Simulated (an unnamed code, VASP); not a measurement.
# Cross-check of B2O3 (Cmc2_1) between VASP and the unnamed code

Aim: how closely do two programs agree when they are given the same cell, functional and k mesh? The cell is taken from a series of runs on this material, whose earlier steps may have relaxed, scaled, displaced or heated it; both programs get it as it stands.

Main program and level: unnamed code; plane waves, with VASP 6.6.1 beside it; HSE06.

### 1. The structure

The structure is orthorhombic, space group Cmc2_1 (No. 36). Conventional cell: a = 7.824 Å, b = 4.624 Å, c = 4.134 Å, α = 90.00°, β = 90.00°, γ = 90.00°. Nearest to B lie 4 O at 1.38 to 1.51 Å. Nearest to O lie 2 B at 1.38 Å. O has 3 B at 1.49 to 1.51 Å nearest. Farther neighbours and most contacts between anions are not listed.

Structure file:

```xyz
10
Lattice="3.9122 -2.3118 0.0000 3.9122 2.3118 0.0000 0.0000 0.0000 4.1339" Properties=species:S:1:pos:R:3 pbc="T T T"
B     1.2958    0.7282    2.3466
B     6.5286   -0.7282    0.2797
B     1.2958   -0.7282    0.2797
B     6.5286    0.7282    2.3466
O     3.9122   -1.2005    2.0843
O     3.9122    1.2005    0.0174
O     6.1720   -0.5973    1.7220
O     1.6524    0.5973    3.7890
O     6.1720    0.5973    3.7890
O     1.6524   -0.5973    1.7220
```

### 2. VASP: single point, HSE06

With cell and atoms fixed, the geometry can't cause a difference; cores, projectors, grids and the points listed under the comparison can.

Lines of VASP's logs that name or quote its potential files are left out.

The run reads the wave functions of an earlier VASP run, which isn't shown here.

INCAR

```
SYSTEM = B2O3
PREC = Accurate
ENCUT = 520
EDIFF = 1E-06
NELM = 100
ISMEAR = 0
SIGMA = 0.01
LREAL = .FALSE.
ALGO = Normal
LHFCALC = .TRUE.
AEXX = 0.25
GGA = PE
HFSCREEN = 0.208
LASPH = .TRUE.
NBANDS = 34
PRECFOCK = Fast
LORBIT = 11
LWAVE = .FALSE.
LCHARG = .FALSE.
ISIF = 2
```

POSCAR

```
B2O3
1.0
    3.9121834300     -2.3117572050      0.0000000000
    3.9121834300      2.3117572050      0.0000000000
    0.0000000000      0.0000000000      4.1339268750
B O
4 6
Direct
    0.0081028803      0.3231151473      0.5676482035
    0.9918971197      0.6768848527      0.0676482035
    0.3231151473      0.0081028803      0.0676482035
    0.6768848527      0.9918971197      0.5676482035
    0.7596527460      0.2403472540      0.5041975630
    0.2403472540      0.7596527460      0.0041975630
    0.9180044679      0.6596312873      0.4165545150
    0.0819955321      0.3403687127      0.9165545150
    0.6596312873      0.9180044679      0.9165545150
    0.3403687127      0.0819955321      0.4165545150
```

KPOINTS

```
Automatic mesh
0
Gamma
2 2 2
0 0 0
```

PAW data sets: B and O (PBE family, release 64).

On the command line:

```bash
$ export OMP_NUM_THREADS=3
$ mpirun -np 1 vasp_std
```

Numbers of over 12 decimals in the logs are rounded to 6 here.

The log of the run:

```text
[banner, memory and clock lines left out]
running    1 mpi-ranks, on    1 nodes
 distrk:  each k-point on    1 cores,    1 groups
 distr:  one band on    1 cores,    1 groups
 Offloading initialized ...    1 GPUs detected
 POSCAR found type information on POSCAR B O
 POSCAR found :  2 types and      10 ions
 LDA part: xc-table for (Slater+PW92), standard interpolation
 found WAVECAR, reading the header
 POSCAR, INCAR and KPOINTS ok, starting setup
 FFT: planning ... GRIDC
 FFT: planning ... GRID_SOFT
 FFT: planning ... GRID
 reading WAVECAR
 the WAVECAR file was read successfully
 initial charge from wavefunction
 entering main loop
       N       E                     dE             d eps       ncg     rms          rms(c)
DAV:   1    -0.966984911807E+02   -0.96698E+02   -0.12563E+00   472   0.854E+00    0.928E-01
DAV:   2    -0.967053697530E+02   -0.68786E-02   -0.39231E-02   520   0.121E+00    0.609E-01
DAV:   3    -0.967005532101E+02    0.48165E-02   -0.48862E-03   486   0.424E-01    0.348E-01
DAV:   4    -0.966996376290E+02    0.91558E-03   -0.15443E-03   486   0.221E-01    0.206E-01
DAV:   5    -0.966993802089E+02    0.25742E-03   -0.21671E-04   486   0.959E-02    0.118E-01
DAV:   6    -0.966993011896E+02    0.79019E-04   -0.65862E-05   480   0.581E-02    0.659E-02
DAV:   7    -0.966992803033E+02    0.20886E-04   -0.16189E-05   512   0.313E-02    0.372E-02
DAV:   8    -0.966992744981E+02    0.58051E-05   -0.38881E-06   494   0.160E-02    0.215E-02
DAV:   9    -0.966992729870E+02    0.15111E-05   -0.10550E-06   340   0.829E-03    0.127E-02
DAV:  10    -0.966992726475E+02    0.33951E-06   -0.39261E-07   234   0.515E-03
   1 F= -.96699273E+02 E0= -.96699273E+02  d E =-.524980E-27
```

Parts of OUTCAR (step 2):

```text
ion  position               nearest neighbor table
   1  0.008  0.323  0.568-   5 1.38   8 1.49  10 1.51   7 1.51
   2  0.992  0.677  0.068-   6 1.38   7 1.49   9 1.51   8 1.51
   3  0.323  0.008  0.068-   6 1.38  10 1.49   8 1.51   9 1.51
   4  0.677  0.992  0.568-   5 1.38   9 1.49   7 1.51  10 1.51
   5  0.760  0.240  0.504-   1 1.38   4 1.38
   6  0.240  0.760  0.004-   2 1.38   3 1.38
   7  0.918  0.660  0.417-   2 1.49   4 1.51   1 1.51
   8  0.082  0.340  0.917-   1 1.49   3 1.51   2 1.51
   9  0.660  0.918  0.917-   4 1.49   2 1.51   3 1.51
  10  0.340  0.082  0.417-   3 1.49   1 1.51   4 1.51

  LATTYP: Found a base centered orthorhombic cell.
 ALAT       =     4.6235144100
 B/A-ratio  =     1.6922985777
 C/A-ratio  =     0.8941092226

 Subroutine GETGRP returns: Found  4 space group operations
 (whereof  2 operations were pure point group operations)

The static configuration has the point symmetry C_1h.
 The point group associated with its full space group is C_2v.

 Found      6 irreducible k-points:

   k-points           NKPTS =      6   k-points in BZ     NKDIM =      8   number of bands    NBANDS=     34

   dimension x,y,z NGX =    36 NGY =   36 NGZ =   32
   dimension x,y,z NGXF=    72 NGYF=   72 NGZF=   64

   ENCUT  =  520.0 eV  38.22 Ry    6.18 a.u.   8.45  8.45  7.69*2*pi/ulx,y,z

   NELECT =      48.0000    total number of electrons

 k-points in reciprocal lattice and weights: Automatic mesh
   0.00000000  0.00000000  0.00000000       0.125
   0.50000000  0.00000000  0.00000000       0.250
   0.50000000  0.50000000  0.00000000       0.125
   0.00000000  0.00000000  0.50000000       0.125
   0.50000000  0.00000000  0.50000000       0.250
   0.50000000  0.50000000  0.50000000       0.125

  exchange ACFDT corr.  =         0.00000000  see jH, gK, PRB 81, 115126

 average (electrostatic) potential at core
       1 -26.7753       2 -26.7753       3 -26.7753       4 -26.7753       5 -64.4389
       6 -64.4389       7 -66.1613       8 -66.1613       9 -66.1613      10 -66.1613

 E-fermi :   1.4406

 k-point     1 :       0.0000    0.0000    0.0000
  band No.  band energies     occupation
    ...
     20      -0.0476      2.00000
     21      -0.0242      2.00000
     22       0.8063      2.00000
     23       1.1818      2.00000
     24       1.1961      2.00000
     25      12.0465      0.00000
     26      12.7981      0.00000
     27      13.3828      0.00000
     28      14.1827      0.00000
     29      14.4193      0.00000
    ...

 k-point     2 :       0.5000    0.0000    0.0000
  band No.  band energies     occupation
    ...
     20      -0.4411      2.00000
     21      -0.0072      2.00000
     22       0.6732      2.00000
     23       0.9905      2.00000
     24       1.1408      2.00000
     25      13.2616      0.00000
     26      13.2991      0.00000
     27      13.4819      0.00000
     28      14.1730      0.00000
     29      15.6182      0.00000
    ...

 k-point     3 :       0.5000    0.5000    0.0000
  band No.  band energies     occupation
    ...
     20       0.3480      2.00000
     21       0.5048      2.00000
     22       0.5450      2.00000
     23       0.5760      2.00000
     24       0.9805      2.00000
     25      12.8223      0.00000
     26      13.1336      0.00000
     27      13.3998      0.00000
     28      13.9289      0.00000
     29      14.2651      0.00000
    ...

  Total       -0.6474059     -0.2270835     -0.4143121      0.0000000      0.0000000      0.0000000
  in kB      -13.8718060     -4.8656612     -8.8773624      0.0000000      0.0000000      0.0000000
  external PRESSURE =      -9.2049432 kB  Pullay stress =       0.0000000 kB

  energy-cutoff  :      520.00
  volume of cell :       74.77
      direct lattice vectors                 reciprocal lattice vectors
     3.912183430 -2.311757205  0.000000000     0.127805868 -0.216285689  0.000000000
     3.912183430  2.311757205  0.000000000     0.127805868  0.216285689 -0.000000000
     0.000000000  0.000000000  4.133926875    -0.000000000  0.000000000  0.241900747

 POSITION                                       TOTAL-FORCE (eV/Angst)
 -----------------------------------------------------------------------------------
      1.29579      0.72823      2.34662         0.005852      0.038251     -0.015990
      6.52858     -0.72823      0.27965        -0.005852     -0.038251     -0.015990
      1.29579     -0.72823      0.27965         0.005852     -0.038251     -0.015990
      6.52858      0.72823      2.34662        -0.005852      0.038251     -0.015990
      3.91218     -1.20051      2.08432        -0.000000      0.003158     -0.000915
      3.91218      1.20051      0.01735        -0.000000     -0.003158     -0.000915
      6.17200     -0.59730      1.72201        -0.012844     -0.021574      0.016447
      1.65237      0.59730      3.78897         0.012844      0.021574      0.016447
      6.17200      0.59730      3.78897        -0.012844      0.021574      0.016447
      1.65237     -0.59730      1.72201         0.012844     -0.021574      0.016447
 -----------------------------------------------------------------------------------
    total drift:                               -0.000001     -0.000000     -0.001421

  FREE ENERGIE OF THE ION-ELECTRON SYSTEM (eV)
  ---------------------------------------------------
  free  energy   TOTEN  =       -96.6992726475 eV

  energy  without entropy=      -96.6992726475  energy(sigma->0) =      -96.69927265

 total charge
# of ion       s       p       d       tot
------------------------------------------
    1        0.664   1.325   0.000   1.989
    2        0.664   1.325   0.000   1.989
    3        0.664   1.325   0.000   1.989
    4        0.664   1.325   0.000   1.989
    5        1.555   3.779   0.000   5.334
    6        1.555   3.779   0.000   5.334
    7        1.549   3.751   0.000   5.300
    8        1.549   3.751   0.000   5.300
    9        1.549   3.751   0.000   5.300
   10        1.549   3.751   0.000   5.300
--------------------------------------------------
tot         11.961  27.860   0.000  39.820

[... 3 further parts left out ...]
```

The gap is read on the k-mesh alone, so it is an upper bound where the band edges lie off the mesh. The k-mesh is coarse for exact exchange; levels may shift by about 0.1 eV on a finer one. The PAW data sets were made with PBE, which is usual practice but a small mismatch for other functionals.

[end of part 1 of 2]

[Lines on the potential files, build, host, timing and source positions are cut from VASP's logs without a mark.]

[Logs are printed without paths, hosts, clocks, repeated set-up lines and the standing remarks that a program may print on its own settings, such as how far it seeks lower states.]

[Hosts, paths, dates, database ids (printed as entryN), source tags and the programs' standing remarks are cut or masked in the printed files.]

[VASP runs that did not converge can be left out without a line of their own.]
